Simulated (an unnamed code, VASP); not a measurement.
# H3C5I2N in two plane-wave programs

Aim: how closely do two programs agree when they are given the same cell, functional and k mesh? The cell is taken from a series of runs on this material, whose earlier steps may have relaxed, scaled, displaced or heated it; both programs get it as it stands.

Program: the unnamed code. Level of theory: plane waves, with VASP 6.6.1 beside it; r2SCAN. Results are calculated unless marked as measured.

## 1. Starting point

It takes space group Fmm2 (No. 42, orthorhombic). The conventional cell has a = 6.804 Å, b = 17.011 Å, c = 6.196 Å, α = 90.00°, β = 90.00°, γ = 90.00°. Nearest to I lie 1 C at 2.11 Å. N has 2 C at 1.32 Å nearest. Nearest to C lie 1 H at 0.93 Å and 2 C at 1.38 Å. C has 1 H at 0.93 Å and 2 C at 1.38 to 1.39 Å nearest. Nearest to C lie 1 N at 1.32 Å and 1 C at 1.39 Å and 1 H at 2.04 Å and 1 I at 2.11 Å. Nearest to H lie 1 C at 0.93 Å. Farther neighbours and most contacts between anions are not listed.

Coordinates:

```
I N C H
1.0
     0.00000    8.50550    3.09795
     3.40195    0.00000    3.09795
     3.40195    8.50550    0.00000
I N C H
2 1 5 3
Direct
  0.31569 0.97391 0.02609
  0.97391 0.31569 0.68431
  0.21350 0.21350 0.78650
  0.65800 0.65800 0.34200
  0.62070 0.47870 0.52130
  0.47870 0.62070 0.37930
  0.39200 0.26040 0.73960
  0.26040 0.39200 0.60800
  0.80860 0.80860 0.19140
  0.74050 0.50250 0.49750
  0.50250 0.74050 0.25950
```

## 2. VASP: single point, r2SCAN

A single point takes one fixed geometry, so differences don't come from the geometry; what else differs is listed under the comparison.

Lines of VASP's logs that name or quote its potential files are left out.

Contents of INCAR:

```
SYSTEM = H3C5I2N
PREC = Accurate
ENCUT = 580
EDIFF = 1E-06
NELM = 120
ISMEAR = 0
SIGMA = 0.01
LREAL = .FALSE.
ALGO = Normal
METAGGA = R2SCAN
LASPH = .TRUE.
NBANDS = 32
LORBIT = 11
LWAVE = .FALSE.
LCHARG = .FALSE.
ISIF = 2
GGA_COMPAT = .FALSE.
EFERMI = MIDGAP
LMIXTAU = .TRUE.
KPAR = 2
```

Contents of POSCAR:

```
H3C5I2N
1.0
    0.0000000000      8.5055000000      3.0979500000
    3.4019500000      0.0000000000      3.0979500000
    3.4019500000      8.5055000000      0.0000000000
I N C H
2 1 5 3
Direct
    0.3156920000      0.9739080000      0.0260920000
    0.9739080000      0.3156920000      0.6843080000
    0.2135000000      0.2135000000      0.7865000000
    0.6580000000      0.6580000000      0.3420000000
    0.6207000000      0.4787000000      0.5213000000
    0.4787000000      0.6207000000      0.3793000000
    0.3920000000      0.2604000000      0.7396000000
    0.2604000000      0.3920000000      0.6080000000
    0.8086000000      0.8086000000      0.1914000000
    0.7405000000      0.5025000000      0.4975000000
    0.5025000000      0.7405000000      0.2595000000
```

Contents of KPOINTS:

```
Automatic mesh
0
Gamma
5 5 5
0 0 0
```

Potentials, in the order of the species: I, N, C and H (PBE family, release 64).

Launch:

```bash
$ mpirun -np 2 vasp_std
```

Numbers of over 12 decimals in the logs are rounded to 6 here.

Log:

```text
[banner, memory and clock lines left out]
running    2 mpi-ranks, on    1 nodes
 distrk:  each k-point on    1 cores,    2 groups
 distr:  one band on    1 cores,    1 groups

 POSCAR found type information on POSCAR I N C H
 POSCAR found :  4 types and      11 ions
|                                                                             |
|               ----> ADVICE to this user running VASP <----                  |
|                                                                             |
|     You enforced a specific xc type in the INCAR file but a different       |
|     [... a line on the potential file left out ...]
|     I HOPE YOU KNOW WHAT YOU ARE DOING!                                     |
|                                                                             |

 LDA part: xc-table for (None), standard interpolation
 POSCAR, INCAR and KPOINTS ok, starting setup
 FFT: planning ... GRIDC
 FFT: planning ... GRID_SOFT
 FFT: planning ... GRID
 WAVECAR not read
 entering main loop
       N       E                     dE             d eps       ncg     rms          rms(c)
DAV:   1     0.178019084235E+03    0.17802E+03   -0.19840E+04  1728   0.124E+03
DAV:   2    -0.106797303413E+03   -0.28482E+03   -0.27652E+03  2208   0.244E+02
DAV:   3    -0.131356365698E+03   -0.24559E+02   -0.24378E+02  2184   0.749E+01
DAV:   4    -0.131798447995E+03   -0.44208E+00   -0.44164E+00  2192   0.120E+01
DAV:   5    -0.131808803031E+03   -0.10355E-01   -0.10354E-01  2304   0.171E+00    0.175E+01
DAV:   6    -0.120307108588E+03    0.11502E+02   -0.19403E+01  2088   0.204E+01    0.108E+01
DAV:   7    -0.114103729644E+03    0.62034E+01   -0.35896E+00  2192   0.109E+01    0.492E+00
DAV:   8    -0.117280761771E+03   -0.31770E+01   -0.30269E+00  1904   0.899E+00    0.294E+00
DAV:   9    -0.115009982574E+03    0.22708E+01   -0.71110E-01  1816   0.534E+00    0.115E+00
DAV:  10    -0.115037029050E+03   -0.27046E-01   -0.21602E-01  1752   0.345E+00    0.705E-01
DAV:  11    -0.115010050906E+03    0.26978E-01   -0.16691E-01  1744   0.318E+00    0.182E-01
DAV:  12    -0.115115563320E+03   -0.10551E+00   -0.77239E-02  1736   0.217E+00    0.173E-01
DAV:  13    -0.115117643644E+03   -0.20803E-02   -0.43025E-03  2128   0.492E-01    0.114E-01
DAV:  14    -0.115121011194E+03   -0.33675E-02   -0.48098E-03  1808   0.529E-01    0.399E-02
DAV:  15    -0.115122220589E+03   -0.12094E-02   -0.50092E-04  2088   0.184E-01    0.343E-02
DAV:  16    -0.115122239257E+03   -0.18668E-04   -0.57035E-05  2040   0.622E-02    0.221E-02
DAV:  17    -0.115122513080E+03   -0.27382E-03   -0.11316E-04  1920   0.779E-02    0.114E-02
DAV:  18    -0.115122521759E+03   -0.86793E-05   -0.35309E-05  1944   0.503E-02    0.639E-03
DAV:  19    -0.115122549188E+03   -0.27429E-04   -0.19208E-05  2016   0.331E-02    0.236E-03
DAV:  20    -0.115122551697E+03   -0.25090E-05   -0.23465E-06  1888   0.120E-02    0.248E-03
DAV:  21    -0.115122552211E+03   -0.51453E-06   -0.35744E-07  1424   0.483E-03
   1 F= -.11512255E+03 E0= -.11512255E+03  d E =0.000000E+00
```

Parts of OUTCAR (step 2):

```text
ion  position               nearest neighbor table
   1  0.316  0.974  0.026-   7 2.11
   2  0.974  0.316  0.684-   8 2.11
   3  0.214  0.214  0.786-   7 1.32   8 1.32
   4  0.658  0.658  0.342-   9 0.93   6 1.38   5 1.38
   5  0.621  0.479  0.521-  10 0.93   4 1.38   7 1.39
   6  0.479  0.621  0.379-  11 0.93   4 1.38   8 1.39
   7  0.392  0.260  0.740-   3 1.32   5 1.39   1 2.11
   8  0.260  0.392  0.608-   3 1.32   6 1.39   2 2.11
   9  0.809  0.809  0.191-   4 0.93
  10  0.740  0.502  0.498-   5 0.93
  11  0.502  0.740  0.260-   6 0.93

  LATTYP: Found a face centered orthorhombic cell.
 ALAT       =     6.1959000000
 B/A-ratio  =     1.0981294082
 C/A-ratio  =     2.7455252667

 Subroutine GETGRP returns: Found  4 space group operations
 (whereof  4 operations were pure point group operations)

The static configuration has the point symmetry C_2v.

 Found     27 irreducible k-points:

   k-points           NKPTS =     27   k-points in BZ     NKDIM =     27   number of bands    NBANDS=     32

   dimension x,y,z NGX =    72 NGY =   36 NGZ =   72
   dimension x,y,z NGXF=   144 NGYF=   72 NGZF=  144

   ENCUT  =  580.0 eV  42.63 Ry    6.53 a.u.  17.78  9.04 17.99*2*pi/ulx,y,z

   NELECT =      42.0000    total number of electrons

 k-points in reciprocal lattice and weights: Automatic mesh
   0.00000000  0.00000000  0.00000000       0.008
   0.20000000  0.00000000  0.00000000       0.064
   0.40000000  0.00000000  0.00000000       0.064
   0.20000000  0.20000000  0.00000000       0.016
   0.40000000  0.20000000  0.00000000       0.064
  -0.40000000  0.20000000  0.00000000       0.064
  -0.20000000  0.20000000 -0.00000000       0.032
   0.40000000  0.40000000  0.00000000       0.016
  -0.40000000  0.40000000  0.00000000       0.032
[...]
0.00000000  0.40000000  0.40000000       0.016
  -0.20000000  0.40000000  0.40000000       0.032

 average (electrostatic) potential at core
       1 -99.2366       2 -99.2366       3 -70.5518       4 -55.0027       5 -54.9687
       6 -54.9688       7 -56.5364       8 -56.5364       9 -40.3794      10 -40.7038
      11 -40.7038

 E-fermi :   2.4750

 k-point     1 :       0.0000    0.0000    0.0000
  band No.  band energies     occupation
    ...
     17      -0.7363      2.00000
     18      -0.2099      2.00000
     19      -0.0539      2.00000
     20      -0.0471      2.00000
     21       0.3352      2.00000
     22       4.2558      0.00000
     23       4.4421      0.00000
     24       4.8563      0.00000
     25       5.0420      0.00000
     26       6.8828      0.00000
    ...

 k-point     2 :       0.2000    0.0000    0.0000
  band No.  band energies     occupation
    ...
     17      -0.6528      2.00000
     18      -0.2458      2.00000
     19      -0.1407      2.00000
     20       0.0378      2.00000
     21       0.2462      2.00000
     22       4.3348      0.00000
     23       4.4760      0.00000
     24       4.8114      0.00000
     25       5.2258      0.00000
     26       7.3733      0.00000
    ...

 k-point     3 :       0.4000    0.0000    0.0000
  band No.  band energies     occupation
    ...
     17      -0.7614      2.00000
     18      -0.3746      2.00000
     19      -0.1430      2.00000
     20       0.0719      2.00000
     21       0.3000      2.00000
     22       4.4199      0.00000
     23       4.6220      0.00000
     24       4.9339      0.00000
     25       5.3526      0.00000
     26       7.8579      0.00000
    ...

  Total        0.2824604     13.9128081     12.7077338      0.0000000      0.0000000      0.0000000
  in kB        2.5242713    124.3349436    113.5655257      0.0000000      0.0000000      0.0000000
  external PRESSURE =      80.1415802 kB  Pullay stress =       0.0000000 kB

  energy-cutoff  :      580.00
  volume of cell :      179.28
      direct lattice vectors                 reciprocal lattice vectors
     0.000000000  8.505500000  3.097950000    -0.146974529  0.058785492  0.161397053
     3.401950000  0.000000000  3.097950000     0.146974529 -0.058785492  0.161397053
     3.401950000  8.505500000  0.000000000     0.146974529  0.058785492 -0.161397053

 POSITION                                       TOTAL-FORCE (eV/Angst)
 -----------------------------------------------------------------------------------
      3.40195      2.90704      3.99512         0.000000      0.049002     -0.083740
      3.40195     14.10396      3.99512         0.000000     -0.049002     -0.083740
      3.40195      8.50550      1.32282         0.000000      0.000000      0.076079
      3.40195      8.50550      4.07690         0.000000      0.000000     -7.175143
      3.40195      9.71328      3.40589         0.000000     -7.290793     -4.403674
      3.40195      7.29772      3.40589         0.000000      7.290793     -4.403674
      3.40195      9.62482      2.02110         0.000000      0.506635     -0.112016
      3.40195      7.38618      2.02110         0.000000     -0.506635     -0.112016
      3.40195      8.50550      5.01000         0.000000      0.000000      8.315665
      3.40195     10.52981      3.85075         0.000000      7.311211      3.991129
      3.40195      6.48119      3.85075         0.000000     -7.311211      3.991129
 -----------------------------------------------------------------------------------
    total drift:                               -0.000025      0.000003     -0.000988

  FREE ENERGIE OF THE ION-ELECTRON SYSTEM (eV)
  ---------------------------------------------------
  free  energy   TOTEN  =      -115.1225522115 eV

  energy  without entropy=     -115.1225522115  energy(sigma->0) =     -115.12255221

 total charge
# of ion       s       p       d       tot
------------------------------------------
    1        1.515   2.791   0.033   4.340
    2        1.515   2.791   0.033   4.340
    3        1.272   2.687   0.000   3.959
    4        0.921   1.866   0.000   2.787
    5        0.919   1.881   0.000   2.800
    6        0.919   1.881   0.000   2.800
    7        0.874   1.669   0.000   2.543
    8        0.874   1.669   0.000   2.543
    9        0.794   0.105   0.000   0.900
   10        0.797   0.105   0.000   0.902
   11        0.797   0.105   0.000   0.902
--------------------------------------------------
tot         11.199  17.552   0.067  28.817

[... 3 further parts left out ...]
```

The run ends at a pressure of 8.01 GPa, with forces up to 8.5 eV/Å.

## 3. The unnamed code: single point, r2SCAN

The unnamed code runs on its default PAW (the set named soft_2) files.

The same cell, functional and mesh now go to the unnamed code, which takes its cutoff from its data sets.

Contents of input.yaml:

```yaml
crystal:
  lattice:
    - [0.0, 8.5055, 3.09795]
    - [3.40195, 0.0, 3.09795]
    - [3.40195, 8.5055, 0.0]
  atoms:
    - { symbol: I, position: [0.315692, 0.973908, 0.026092] }
    - { symbol: I, position: [0.973908, 0.315692, 0.684308] }
    - { symbol: "N", position: [0.2135, 0.2135, 0.7865] }
    - { symbol: C, position: [0.658, 0.658, 0.342] }
    - { symbol: C, position: [0.6207, 0.4787, 0.5213] }
    - { symbol: C, position: [0.4787, 0.6207, 0.3793] }
    - { symbol: C, position: [0.392, 0.2604, 0.7396] }
    - { symbol: C, position: [0.2604, 0.392, 0.608] }
    - { symbol: H, position: [0.8086, 0.8086, 0.1914] }
    - { symbol: H, position: [0.7405, 0.5025, 0.4975] }
    - { symbol: H, position: [0.5025, 0.7405, 0.2595] }
kpoints:
  mp_grid: { grid: [5, 5, 5] }
scf:
  occupations: { method: fixed }
hamiltonian:
  xc: r2scan
  pseudopotentials: { kind: paw }
output:
  optics:
    e_range: [0, 14]
    de: 0.05
    sigma: 0.15
    nscf_kmesh: { grid: [6, 6, 6] }
    bands: { spectra_wanted_up_to: 14 }
```

Launch:

```bash
$ dft run input.yaml --threads 4 --pin off --max-ram 8192MiB --backend cpu --events-out ev --progress --plain --runs-dir out
```

Log:

```text
Engine: dft, aarch64-unknown-linux-gnu
Pseudopotentials: kind: paw
Pseudopotential: I, paw, valence charge 17, recommended cutoff 500 eV (meta_gga), I.paw
Pseudopotential: N, paw, valence charge 5, recommended cutoff 500 eV (meta_gga), N.paw
Pseudopotential: C, paw, valence charge 4, recommended cutoff 500 eV (meta_gga), C.paw
Pseudopotential: H, paw, valence charge 1, recommended cutoff 500 eV (meta_gga), H.paw
Functional definition: r2SCAN
  parameter k0 = 0.174
  parameter k1 = 0.065
  parameter a1 = 4.9479
  exchange = r2scan_x(k0 = k0, k1 = k1, a1 = a1)
  correlation = r2scan_c
Crystal: 11 atoms, lattice volume = 179.280 Å³
Basis set: ecut = 500 eV, 4557 PW (Γ), exchange–correlation on 288×144×288 points (64 copies of the dense FFT grid, shifted against one another)
Bands: 42, of which v1, the nominal top of the filled ones, is band 31 counted from 1 (30 counted from 0)
Symmetry: 4 space group operations
Space group: Fmm2 (ITA 42), of the structure as read, at distance tolerance 5.6e-5 Å
k-points: 27 of 125 (time reversal used)
Non-local potential: I, projectors of the file, l = 0: 2, l = 1: 2, l = 2: 2, l = 3: 2
Non-local potential: N, projectors of the file, l = 0: 2, l = 1: 2, l = 2: 1
Non-local potential: C, projectors of the file, l = 0: 2, l = 1: 2, l = 2: 1
Non-local potential: H, projectors of the file, l = 0: 2, l = 1: 1
PAW form: soft (Blöchl's): semilocal exchange-correlation on the pseudo side does not see the compensation charge
PAW frozen core: I, regenerated for the run's functional (the file was generated under x = pbe(κ = 0.804, μ = 0.219515), c = pbe(β = 0.066725))
PAW frozen core: N, regenerated for the run's functional (the file was generated under x = pbe(κ = 0.804, μ = 0.219515), c = pbe(β = 0.066725))
PAW frozen core: C, regenerated for the run's functional (the file was generated under x = pbe(κ = 0.804, μ = 0.219515), c = pbe(β = 0.066725))
PAW one-centre angular grid: I, 590 points (default); XC on 160 Gauss nodes
PAW one-centre angular grid: N, 302 points (default); XC on 160 Gauss nodes
PAW one-centre angular grid: C, 302 points (default); XC on 239 of its mesh's 2573 points in the sphere
PAW one-centre angular grid: H, 302 points (default); XC on 160 Gauss nodes
Initial density: superposition of atomic densities (neutral atoms: chi_scale 0, normalization atom), corrected by the library's trained network
Initial wavefunctions: pseudopotential atomic-orbital guess
Functional: x = r2scan, c = r2scan; τ floored in thin density (d = 2e-4 eV/Å³)
SCF iter   1: F=—  HF=-16743.931347 eV  |F-HF|=—  |Δ(HF+E_count)|=         —  Δρ=6.21e-3  dr2=5.12e-2  dr2_τ=1.35e0  ethr=1.77e-3  ⟨swp⟩=5.8  Hψ=4216  notcnv=0  defer=238
preconditioner: auto → Resta (q_TF=auto, 2.286 Å⁻¹)  ε∞=2.8  [insulator: Δε(μ)=3.450 eV  Ē_g=13.201 eV  n_scr=34 (ndim 8)  ℏωp=17.5 eV  f_vac=0.104  ε∞_Penn≈2.8]
SCF iter   2: F=—  HF=-16743.825761 eV  |F-HF|=—  |Δ(HF+E_count)|=   1.06e-1  Δρ=3.33e-3  dr2=9.91e-3  dr2_τ=1.57e-3  ethr=8.27e-5  ⟨swp⟩=3.0  Hψ=2012  notcnv=0  defer=243
SCF iter   3: F=—  HF=-16743.823848 eV  |F-HF|=—  |Δ(HF+E_count)|=   1.91e-3  Δρ=1.47e-3  dr2=1.66e-3  dr2_τ=1.70e-4  ethr=1.60e-5  ⟨swp⟩=2.2  Hψ=1388  notcnv=0  defer=243
SCF iter   4: F=—  HF=-16743.823072 eV  |F-HF|=—  |Δ(HF+E_count)|=   7.76e-4  Δρ=2.14e-4  dr2=6.28e-5  dr2_τ=1.08e-5  ethr=2.68e-6  ⟨swp⟩=2.0  Hψ=1566  notcnv=0  defer=243
SCF iter   5: F=—  HF=-16743.823103 eV  |F-HF|=—  |Δ(HF+E_count)|=   3.12e-5  Δρ=7.78e-5  dr2=1.13e-5  dr2_τ=1.54e-6  ethr=1.01e-7  ⟨swp⟩=2.0  Hψ=1516  notcnv=0  defer=232
SCF iter   6: F=—  HF=-16743.823109 eV  |F-HF|=—  |Δ(HF+E_count)|=   6.73e-6  Δρ=3.34e-5  dr2=2.54e-6  dr2_τ=2.81e-7  ethr=1.82e-8  ⟨swp⟩=2.0  Hψ=1495  notcnv=0  defer=220
SCF iter   7: F=—  HF=-16743.823194 eV  |F-HF|=—  |Δ(HF+E_count)|=   8.44e-5  Δρ=1.00e-5  dr2=2.18e-7  dr2_τ=2.72e-8  ethr=4.10e-9  ⟨swp⟩=2.0  Hψ=1513  notcnv=0  defer=196
SCF iter   8: F=—  HF=-16743.823194 eV  |F-HF|=—  |Δ(HF+E_count)|=   9.97e-8  Δρ=2.80e-6  dr2=1.29e-8  dr2_τ=1.31e-9  ethr=3.52e-10  ⟨swp⟩=2.0  Hψ=1517  notcnv=0  defer=196
SCF iter   9: F=—  HF=-16743.823194 eV  |F-HF|=—  |Δ(HF+E_count)|=   1.17e-8  Δρ=7.81e-7  dr2=1.19e-9  dr2_τ=1.73e-10  ethr=2.07e-11  ⟨swp⟩=2.0  Hψ=1490  notcnv=0  defer=196
SCF iter  10: F=—  HF=-16743.823194 eV  |F-HF|=—  |Δ(HF+E_count)|=  4.11e-10  Δρ=2.52e-7  dr2=1.19e-10  dr2_τ=1.64e-11  ethr=1.92e-12  ⟨swp⟩=2.0  Hψ=1487  notcnv=0  defer=196
SCF iter  11: F=-16743.823194 eV  HF=-16743.823194 eV  |F-HF|=3.64e-12  |Δ(HF+E_count)|=  7.28e-11  Δρ=6.01e-8  dr2=7.15e-12  dr2_τ=5.57e-13  ethr=1.00e-12  ⟨swp⟩=13.9  Hψ=7093  notcnv=0
SCF 1 converged in 11 iterations: F = -16743.823194 eV  dr2 = 7.15e-12
  greatest PAW one-centre occupation: 0.999 electrons in one spin orbital (limit 2), on the I atom at site 1 (counted from 0), in its partial waves of l = 2
NSCF: frozen V_eff on 46 k-points
NSCF: frozen V_eff on 1 k-points
[...]
output.optics: what the bands over the 81 summed would add to eps1, eps2 and the energy-loss function is held between a lower and an upper bound (7 Lanczos steps). eps1, eps2 and their loss function (loss_summed_bands) are given on every row as the summed bands alone make them. Along an axis, on a row where the two bounds hold the loss function to about 1 % of the greater of itself and 0.5 % of |1/eps|, its cell (loss_completed) is given, with the completed eps1 and eps2 that it is formed of (a cell that is left empty reads nan in the table and null in the record). The two bounds hold it so along every axis on all 281 rows up to 14.000 eV. [rest of the remark cut]
SCF converged after 11 iterations
Free energy (F): -16743.823194 eV
Harris-Foulkes:  -16743.823194 eV  (|F-HF|=3.64e-12)
Internal energy: -16743.823194 eV  (E = F + TS)
E sigma→0 (E₀):  -16743.823194 eV
Fermi energy:    2.576504 eV
--- Per-component energies (eV) ---
  E_band       = -1039.862981
  E_kinetic    = 1011.902674
  E_local      = -5884.809914  (includes V_loc(G=0)·N_el)
  E_nonlocal   = 9.257762
  E_hartree    = 2711.077509
  E_xc         = -563.760982
  E_vxc        = -729.414632  (∫ρ·V_xc dr)
  E_paw        = -10313.650910  (= ΣΔE_a)
  E_vpaw       = -911.954295  (= ΣTr[D̂ρ^β])
  E_aug_tail   = -0.001882  (compensation charges beyond the density's cutoff)
  E_vtau       = 43.002316  (kinetic-family band-sum trace: ∫τ·v_τ [+ j·A + Jᵃ·Aᵃ] dr)
  E_ewald      = -3713.830125
  E_core_change = -0.007327  (= ΣΔE_core)
  E_smearing   = -0.000000  (= −TS)
  E_closure    = 0.000000  (closes the sum)
  Σ components = -16743.823194   (vs F -16743.823194, Δ=0.00e0)
--- Band table (eV; the first three rows and the last of 27) ---
  k-point 0: bands = [... 27 lower, 1.6157, 1.7723, 1.7855, 2.1635, 6.0917, 6.2830, 6.6850, 6.8723, ... 7 higher]
  k-point 1: bands = [... 27 lower, 1.5800, 1.6855, 1.8690, 2.0754, 6.1705, 6.3160, 6.6413, 7.0563, ... 7 higher]
  k-point 2: bands = [... 27 lower, 1.4499, 1.6823, 1.8994, 2.1305, 6.2541, 6.4620, 6.7655, 7.1828, ... 7 higher]
  k-point 26: bands = [... 27 lower, 1.2192, 1.4543, 1.6580, 2.1509, 6.0661, 6.3474, 6.8117, 7.4652, ... 7 higher]
```

Wall time 7.5 min (4 threads of Arm Neoverse N1, shared host); peak memory 2.9 GiB.

## 4. Differences

Known differences besides the potentials themselves: VASP keeps PBE cores, the unnamed code makes them for the functional; fixed occupations in the unnamed code, narrow Gaussian smearing in VASP; the data sets hold 62 valence electrons in the unnamed code (on its default PAW (the set named soft_2) files) and 42 in VASP; the cutoff is 500 eV in the unnamed code and 580 eV in VASP. Total energies have different zeros and are not compared.

Compared:

```
              quantity  unnamed  VASP  difference
gap on the k mesh (eV)   3.466  3.463      +0.003
```

A gap on the mesh is an upper bound, since the band edges may lie between its points.

## 5. Summary of results

| Quantity | Value |
| --- | --- |
| difference in gap on the k mesh (single point, r2SCAN) | 0.0032 eV |

In words: The difference in gap on the k mesh is 0.0032 eV (single point, r2SCAN), within the 0.08 eV picked in this series as the mark of a large difference. The data sets hold unlike numbers of valence electrons (62 in the unnamed code and 42 in VASP), so part of the differences may come from the potentials. How closely two codes agree says nothing of how well the functional describes the real material.

[Lines on the potential files, build, host, timing and source positions are cut from VASP's logs without a mark.]

[Logs are printed without paths, hosts, clocks, repeated set-up lines and the standing remarks that a program may print on its own settings, such as how far it seeks lower states.]

[Hosts, paths, dates, database ids (printed as entryN), source tags and the programs' standing remarks are cut or masked in the printed files.]

[VASP runs that did not converge can be left out without a line of their own.]
